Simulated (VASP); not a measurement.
Set up this calculation in VASP 6.6.1, as the native input.

```
Task                   : single point
Functional             : r2SCAN
Potentials or basis    : VASP PAW PBE potentials, release 64 (Si)
Cutoff                 : 520 eV
k mesh                 : 10 × 10 × 10
Occupations            : gaussian, width 0.05 eV
Spin                   : no spin polarisation
Dipole correction      : no
Further INCAR settings : ALGO = Normal; EDIFF = 1e-06; NBANDS = 11
```

Crystal: Si.

```
Si
1.0
     0.00000    2.71547    2.57970
     2.71547    0.00000    2.57970
     2.71547    2.71547    0.00000
Si
2
Direct
  0.50000 0.50000 0.50000
  0.75000 0.75000 0.75000
```

This cell differs from its parent crystal: strain -0.0500 x Voigt [0, 0, 1, 0, 0, 0].

These files were run (other wordings do the same):

POSCAR

```
Si
1.0
    0.0000000000      2.7154700000      2.5796965000
    2.7154700000      0.0000000000      2.5796965000
    2.7154700000      2.7154700000      0.0000000000
Si
2
Direct
    0.5000000000      0.5000000000      0.5000000000
    0.7500000000      0.7500000000      0.7500000000
```

INCAR.step1

```
PREC = Accurate
ENCUT = 520
ISMEAR = 0
SIGMA = 0.05
LREAL = False
LASPH = True
NELM = 100
NBANDS = 11
GGA = PE
ALGO = Normal
EDIFF = 1E-4
LWAVE = True
LCHARG = False
```

INCAR.step2

```
PREC = Accurate
ENCUT = 520
EDIFF = 1E-6
ISMEAR = 0
SIGMA = 0.05
LREAL = False
LASPH = True
NELM = 100
ALGO = Normal
ISIF = 2
LWAVE = False
LCHARG = False
METAGGA = R2SCAN
LMIXTAU = True
NBANDS = 11
ISTART = 1
```

KPOINTS

```
Automatic mesh
0
Gamma
  10 10 10
```

Potentials or basis: VASP PAW PBE potentials, release 64 (Si).

Launch:

```sh
$ cat potpaw_PBE.64/Si/POTCAR > POTCAR
$ cp INCAR.step1 INCAR
$ mpirun -np 1 vasp_std > vasp.out
$ cp INCAR.step2 INCAR
$ mpirun -np 1 vasp_std > vasp.out
```

Results of the run:

| Quantity | Value |
| --- | --- |
| Pressure | 6.1 GPa |
| Band gap on the k mesh | 0.11 eV, indirect (least direct gap 2.41 eV) |

Caveat: the cell differs from its parent crystal (strain -0.0500 x Voigt [0, 0, 1, 0, 0, 0]); the PAW data sets were made with another functional, which shifts forces and pressure a little.

Run time: 74 s on 1 thread of Intel(R) Xeon(R) 6975P-C (Granite Rapids), on a shared host, peak memory 0.17 GiB.
